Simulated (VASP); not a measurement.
# Zn16Se16F (a cell with a defect) in VASP: single point with PBE

Aim: the single point of Zn16Se16F (a cell with a defect) with PBE.

Program: VASP 6.6.1. These are calculated values, not measurements. Logs are shortened: lines on timing, memory, paths and dates and some standing lists are left out, and cuts for length are marked.

### Step 1. The cell of the first run

The cell holds a defect, 33 atoms: a = 9.812 Å, b = 9.812 Å, c = 9.812 Å, α = 109.47°, β = 109.47°, γ = 109.47°.

### Step 2. Single point, PBE

File INCAR:

```
SYSTEM = Zn16Se16F
ALGO = Normal
EDIFF = 1E-6
ENCUT = 520
GGA = PE
ISIF = 2
ISMEAR = -1
LASPH = .True.
LCHARG = .True.
LELF = .True.
LREAL = Auto
LVHAR = .True.
LWAVE = .False.
NBANDS = 170
NELECT = 296.0
NELM = 80
PREC = Accurate
SIGMA = 0.01
```

File KPOINTS:

```
Automatic mesh
0
Gamma
  1 1 1
  0.25 0.25 0.25
```

File POSCAR:

```
Zn16Se16F
1.0
   -5.6648850000      5.6648850000     -5.6648850000
    5.6648850000      5.6648850000      5.6648850000
    5.6648850000     -5.6648850000     -5.6648850000
Zn Se F
16 16 1
Direct
   -0.0117369549      0.0032990078      0.0140772496
   -0.0115787876      0.2455623548      0.7454396691
   -0.0115649303      0.4948755359      0.4961198683
   -0.0117185080      0.7635373887      0.2538747918
    0.2418719886      0.0001589617      0.7507171814
    0.2730719158      0.2788396411      0.5294103058
    0.2418521294      0.5001475758      0.2507223006
    0.2106634115      0.7476196781     -0.0018054206
    0.4952836642     -0.0010091997      0.4988570818
    0.4952736905      0.2482813861      0.2495476960
    0.4954307104      0.5170606288      0.0074448113
    0.4954788138      0.7568950649      0.7676590081
    0.7418513350     -0.0268993104      0.2236451402
    0.7418564543      0.2519011419      0.0023175228
    0.7418687228      0.5092859784      0.7598236328
    0.7418579548      0.7517443867      0.5024041088
    0.0343150832      0.0368607659      0.2874277236
   -0.0093130752      0.2509367798     -0.0005856253
   -0.0204416330      0.4929361320      0.7434915272
   -0.0092862432      0.7488573908      0.5015054145
    0.2360702821      0.0047451978      0.0008552689
    0.2476140292      0.2560815445      0.7611053887
    0.2476359185      0.5105496405      0.5066637716
    0.2360772549      0.7502984615      0.2553255715
    0.4930287199      0.0021024257      0.7505718121
    0.5041867575      0.2552605216      0.5058220070
    0.4929968570      0.4999840244      0.2526527017
    0.4493897052      0.7443189932     -0.0050974556
    0.7418541594     -0.0034963640      0.4894085229
    0.7418530120      0.2388533042      0.2470589429
    0.7418759604      0.4995227617      0.0067457680
    0.7418835510      0.7561803991      0.7500058695
    0.7419180619     -0.2095508558      0.0408262480
```

Potentials or basis: VASP PAW PBE potentials, release 64 (Zn, Se, F).

Command:

```bash
> cat potpaw_PBE.64/Zn/POTCAR potpaw_PBE.64/Se/POTCAR potpaw_PBE.64/F/POTCAR > POTCAR
> mpirun -np 1 vasp_std > vasp.out
```

OUTCAR:

```text
SYSTEM = Zn16Se16F
   EDIFF = 1E-6
   ENCUT = 520
   GGA = PE
   ISIF = 2
   ISMEAR = -1
   LASPH = .True.
   LREAL = Auto
   NELECT = 296.0
   NELM = 80
   PREC = Accurate

 ion  position               nearest neighbor table
   1  0.988  0.003  0.014-  17 2.45  21 2.47  18 2.47  32 2.48
   2  0.988  0.246  0.745-  29 2.46  22 2.46  19 2.46  18 2.47
   3  0.988  0.495  0.496-  30 2.46  23 2.46  19 2.46  20 2.47
   4  0.988  0.764  0.254-  17 2.45  24 2.47  20 2.47  31 2.48
   5  0.242  0.000  0.751-  20 2.46  25 2.46  21 2.46  22 2.46
   6  0.273  0.279  0.529-  17 2.36  26 2.43  22 2.44  23 2.44
   7  0.242  0.500  0.251-  27 2.46  18 2.46  24 2.46  23 2.46
   8  0.211  0.748  0.998-  28 2.36  19 2.43  24 2.44  21 2.44
   9  0.495  0.999  0.499-  29 2.46  24 2.46  26 2.46  25 2.47
  10  0.495  0.248  0.250-  30 2.46  21 2.46  26 2.46  27 2.47
  11  0.495  0.517  0.007-  28 2.45  22 2.47  27 2.47  31 2.48
  12  0.495  0.757  0.768-  28 2.45  23 2.47  25 2.47  32 2.48
  13  0.742  0.973  0.224-  33 2.07  17 2.52  28 2.52  30 2.54  29 2.54
  14  0.742  0.252  0.002-  31 2.42  30 2.45  18 2.45  25 2.45
  15  0.742  0.509  0.760-  26 2.44  19 2.44  32 2.46  31 2.46
  16  0.742  0.752  0.502-  32 2.42  29 2.45  20 2.45  27 2.45
  17  0.034  0.037  0.287-   6 2.36   4 2.45   1 2.45  13 2.52
  18  0.991  0.251  0.999-  14 2.45   7 2.46   2 2.47   1 2.47
  19  0.980  0.493  0.743-   8 2.43  15 2.44   2 2.46   3 2.46
[... 11 lines left out ...]
  31  0.742  0.500  0.007-  14 2.42  15 2.46   4 2.48  11 2.48
  32  0.742  0.756  0.750-  16 2.42  15 2.46   1 2.48  12 2.48
  33  0.742  0.790  0.041-  13 2.07

  LATTYP: Found a body centered cubic cell.
 ALAT       =    11.3297700000

  Lattice vectors:

 A1 = (  -5.6648850000,   5.6648850000,  -5.6648850000)
 A2 = (   5.6648850000,   5.6648850000,   5.6648850000)
 A3 = (   5.6648850000,  -5.6648850000,  -5.6648850000)

Analysis of symmetry for initial positions (statically):
=====================================================================
 Subroutine PRICEL returns:
 Original cell was already a primitive cell.

 Routine SETGRP: Setting up the symmetry group for a
 body centered cubic supercell.

 Subroutine GETGRP returns: Found  1 space group operations
 (whereof  1 operations were pure point group operations)
 out of a pool of 48 trial point group operations.

The static configuration has the point symmetry C_1 .

Analysis of symmetry for dynamics (positions and initial velocities):
=====================================================================
 Subroutine PRICEL returns:
 Original cell was already a primitive cell.

 Routine SETGRP: Setting up the symmetry group for a
 body centered cubic supercell.

 Subroutine GETGRP returns: Found  1 space group operations
 (whereof  1 operations were pure point group operations)
 out of a pool of 48 trial point group operations.

The dynamic configuration has the point symmetry C_1 .

 Subroutine INISYM returns: Found  1 space group operations
 (whereof  1 operations are pure point group operations),
 and found     1 'primitive' translations

----------------------------------------------------------------------------------------

                                     Primitive cell

  volume of cell :     727.1655

  direct lattice vectors                    reciprocal lattice vectors
    -5.664885000  5.664885000 -5.664885000     0.000000000  0.088263045 -0.088263045
     5.664885000  5.664885000  5.664885000     0.088263045  0.088263045  0.000000000
     5.664885000 -5.664885000 -5.664885000     0.088263045  0.000000000 -0.088263045

  length of vectors
     9.811868639  9.811868639  9.811868639     0.124822795  0.124822795  0.124822795

  position of ions in fractional coordinates (direct lattice)
     0.988263045  0.003299008  0.014077250
     0.988421212  0.245562355  0.745439669
     0.988435070  0.494875536  0.496119868
     0.988281492  0.763537389  0.253874792
     0.241871989  0.000158962  0.750717181
     0.273071916  0.278839641  0.529410306
[... 25 lines left out ...]
     0.741883551  0.756180399  0.750005870
     0.741918062  0.790449144  0.040826248

  ion indices of the primitive-cell ions
   primitive index   ion index
                 1           1
                 2           2
                 3           3
                 4           4
                 5           5
                 6           6
[... 25 lines left out ...]
                32          32
                33          33

----------------------------------------------------------------------------------------

 KPOINTS: Automatic mesh

Automatic generation of k-mesh.
 Grid dimensions read from file:
 generate k-points for:    1    1    1

 Generating k-lattice:

  Cartesian coordinates                     Fractional coordinates (reciprocal lattice)
     0.000000000  0.088263045 -0.088263045     1.000000000  0.000000000  0.000000000
     0.088263045  0.088263045  0.000000000     0.000000000  1.000000000  0.000000000
     0.088263045  0.000000000 -0.088263045     0.000000000  0.000000000  1.000000000

  Length of vectors
     0.124822795  0.124822795  0.124822795

  Shift w.r.t. Gamma in fractional coordinates (k-lattice)
     0.250000000  0.250000000  0.250000000

 Subroutine IBZKPT returns following result:
 ===========================================

 Found      1 irreducible k-points:

 Following reciprocal coordinates:
            Coordinates               Weight
  0.250000  0.250000  0.250000      2.000000
   k-points           NKPTS =      1   k-points in BZ     NKDIM =      1   number of bands    NBANDS=    170
   number of dos      NEDOS =    301   number of ions     NIONS =     33
   total plane-waves  NPLWV = 512000
   dimension x,y,z NGX =    80 NGY =   80 NGZ =   80
   dimension x,y,z NGXF=   160 NGYF=  160 NGZF=  160
   ions per type =              16  16   1
   NGX,Y,Z   is equivalent  to a cutoff of  13.55, 13.55, 13.55 a.u.
   NGXF,Y,Z  is equivalent  to a cutoff of  27.11, 27.11, 27.11 a.u.
 SYSTEM =  Zn16Se16F
   PREC   = accura    normal or accurate (medium, high low for compatibility)
   ISTART =      0    job   : 0-new  1-cont  2-samecut
   ICHARG =      2    charge: 1-file 2-atom 10-const
   ISPIN  =      1    spin polarized calculation?
   LNONCOLLINEAR =      F non collinear calculations
   LSORBIT =      F    spin-orbit coupling
   LASPH  =      T    aspherical Exc in radial PAW
   ENCUT  =  520.0 eV  38.22 Ry    6.18 a.u.  18.24 18.24 18.24*2*pi/ulx,y,z
   NELM   =     80;   NELMIN=  2; NELMDL= -5     # of ELM steps
   EDIFF  = 0.1E-05   stopping-criterion for ELM
   LREAL  =      T    real-space projection
   EDIFFG = 0.1E-04   stopping-criterion for IOM
   NSW    =      0    number of steps for IOM
   IBRION =     -1    ionic relax: 0-MD 1-quasi-New 2-CG
   NFREE  =      0    steps in history (QN), initial steepest desc. (CG)
   ISIF   =      2    stress and relaxation
   ISYM   =      2    0-nonsym 1-usesym 2-fastsym
   POTIM  = 0.5000    time-step for ionic-motion
   TEBEG  =    0.0;   TEEND  =   0.0 temperature during run
   PSTRESS=    0.0 pullay stress
   NELECT =     296.0000    total number of electrons
   NUPDOWN=      -1.0000    fix difference up-down
   EMIN   =  10.00;   EMAX   =-10.00  energy-range for DOS
   EFERMI =   0.00;   METHOD = LEGACY
   ISMEAR =    -1;   SIGMA  =   0.01  broadening in eV -4-tet -1-fermi 0-gaus
   EFERMI_NEDOS =   21; number of points for ismear=-14 and -15
   IALGO  =     38    algorithm
   IMIX   =      4    mixing-type and parameters
     AMIX     =   0.40;   BMIX     =  1.00
     AMIX_MAG =   1.60;   BMIX_MAG =  1.00
  volume/ion in A,a.u.               =      22.04       148.70
  Fermi-wavevector in a.u.,A,eV,Ry     =   1.213280  2.292766 20.028428  1.472048
  Thomas-Fermi vector in A             =   2.348737
   LORBIT       =      0    0 simple, 1 ext, 2 COOP (PROOUT), +10 PAW based schemes
   GGA     = PE    functional components
   LHFCALC =     F    Hartree Fock is set to
   AEXX    =    0.0000 exact exchange contribution
   IVDW    =     0    specifies the selected vdW correction
   LEPSILON=     F    determine dielectric tensor
   LRPA    =     F    only Hartree local field effects (RPA)
 non-spin polarized calculation
  energy-cutoff  :      520.00
  volume of cell :      727.17
 maximum number of plane-waves:     19608
 NGX is ok and might be reduce to    72
   NGX = 37   NGY = 37   NGZ = 37

 number of electron     296.0000011 magnetization

 Free energy of the ion-electron system (eV)
  ---------------------------------------------------
  ext. energy  EPLUGINS =         0.00000000
  ---------------------------------------------------
  free energy    TOTEN  =       -95.64943440 eV

  energy without entropy =      -95.64943440  energy(sigma->0) =      -95.64943440

 E-fermi :   1.8595     XC(G=0):  -9.4265

 val. band max:        1.6051093619   @ k =   0.2500   0.2500   0.2500
 cond. band min:       4.3858602172   @ k =   0.2500   0.2500   0.2500
 fundamental gap:      2.7807508553
 Fermi energy:         1.8594631272

 k-point     1 :       0.2500    0.2500    0.2500
  band No.  band energies     occupation
      1     -19.8149      2.00000
      2     -11.2102      2.00000
      3     -11.2098      2.00000
      4     -11.2039      2.00000
      5     -11.0673      2.00000
      6     -10.6781      2.00000
[... 152 lines left out ...]
    159       5.4225      0.00000
    160       5.4937      0.00000
 [bands above 160 left out]

------------------------ aborting loop because EDIFF is reached ----------------------------------------

  FORCE on cell =-STRESS in cart. coord.  units (eV):
  Direction    XX          YY          ZZ          XY          YZ          ZX
  --------------------------------------------------------------------------------------
  -------------------------------------------------------------------------------------
  Total       20.9568348     23.2203192     23.2300123     -0.0081350     -3.6893650      0.0014345
  in kB       46.1745835     51.1617609     51.1831179     -0.0179239     -8.1288465      0.0031607
  external PRESSURE =      49.5064874 kB  Pullay stress =       0.0000000 kB

 VOLUME and BASIS-vectors are now :
 -----------------------------------------------------------------------------
  energy-cutoff  :      520.00
  volume of cell :      727.17
      direct lattice vectors                 reciprocal lattice vectors
    -5.664885000  5.664885000 -5.664885000     0.000000000  0.088263045 -0.088263045
     5.664885000  5.664885000  5.664885000     0.088263045  0.088263045  0.000000000
     5.664885000 -5.664885000 -5.664885000     0.088263045  0.000000000 -0.088263045

 POSITION                                       TOTAL-FORCE (eV/Angst)
 -----------------------------------------------------------------------------------
     -5.49996      5.53734     -5.65945        -0.002150     -0.002274     -0.001747
      0.01462      2.76755     -8.43104         0.003655      0.001900      0.000775
      0.01450      5.59232     -5.60642         0.003459     -0.000837     -0.002123
      0.16502      8.48568     -2.71132        -0.001746      0.002010      0.000975
      2.88345     -2.88165     -5.62200        -0.003159     -0.001134      0.001199
      3.03172      0.12747     -2.96637         0.006163      0.000075     -0.000233
[... 25 lines left out ...]
      4.32969      4.23766     -4.16771        -0.011103      0.004492      0.003408
      0.50620      8.44941      0.04365        -0.048669     -0.001859      0.001350
 -----------------------------------------------------------------------------------
    total drift:                               -0.009127      0.018171     -0.010413

  FREE ENERGIE OF THE ION-ELECTRON SYSTEM (eV)
  ---------------------------------------------------
  free  energy   TOTEN  =       -95.6494344013 eV

  energy  without entropy=      -95.6494344013  energy(sigma->0) =      -95.64943440
```

It took 10 min on 1 thread of Oxide Virtual Turin-like, shared host; peak memory 0.97 GiB.

Results:

| Item | Value |
| --- | --- |
| Free energy | -95.6494 eV |
| Largest force | 0.063 eV/Å |

Forces on the atoms (eV/Å):
```
Zn  -0.002 -0.002 -0.002
Zn   0.004  0.002  0.001
Zn   0.003 -0.001 -0.002
Zn  -0.002  0.002  0.001
Zn  -0.003 -0.001  0.001
Zn   0.006  0.000  0.000
Zn  -0.003 -0.002  0.001
Zn   0.007  0.000  0.000
Zn   0.002  0.000  0.003
Zn   0.003 -0.003  0.000
Zn  -0.001  0.000  0.002
Zn  -0.001 -0.002 -0.001
Zn   0.063 -0.001  0.002
Zn   0.009  0.000  0.002
Zn   0.002  0.000  0.000
Zn   0.009 -0.002  0.000
Se   0.010 -0.013  0.008
Se  -0.010  0.013 -0.008
Se  -0.003  0.001  0.001
Se  -0.009  0.003 -0.011
Se   0.010  0.007  0.008
Se   0.004 -0.008 -0.009
Se   0.002  0.008  0.009
Se   0.004 -0.008 -0.007
Se  -0.007  0.000  0.006
Se  -0.002  0.005 -0.001
Se  -0.003 -0.005  0.003
Se   0.007  0.007 -0.004
Se  -0.015  0.002 -0.001
Se  -0.013  0.000 -0.001
Se  -0.010 -0.003 -0.006
Se  -0.011  0.004  0.003
F   -0.049 -0.002  0.001
```

Caveat: the k points lie up to 0.78 Å⁻¹ apart; the cell carries a net charge on a neutralising background, which shifts energy and pressure; the cell is charged against a uniform background, so pressure and absolute levels hang on convention.
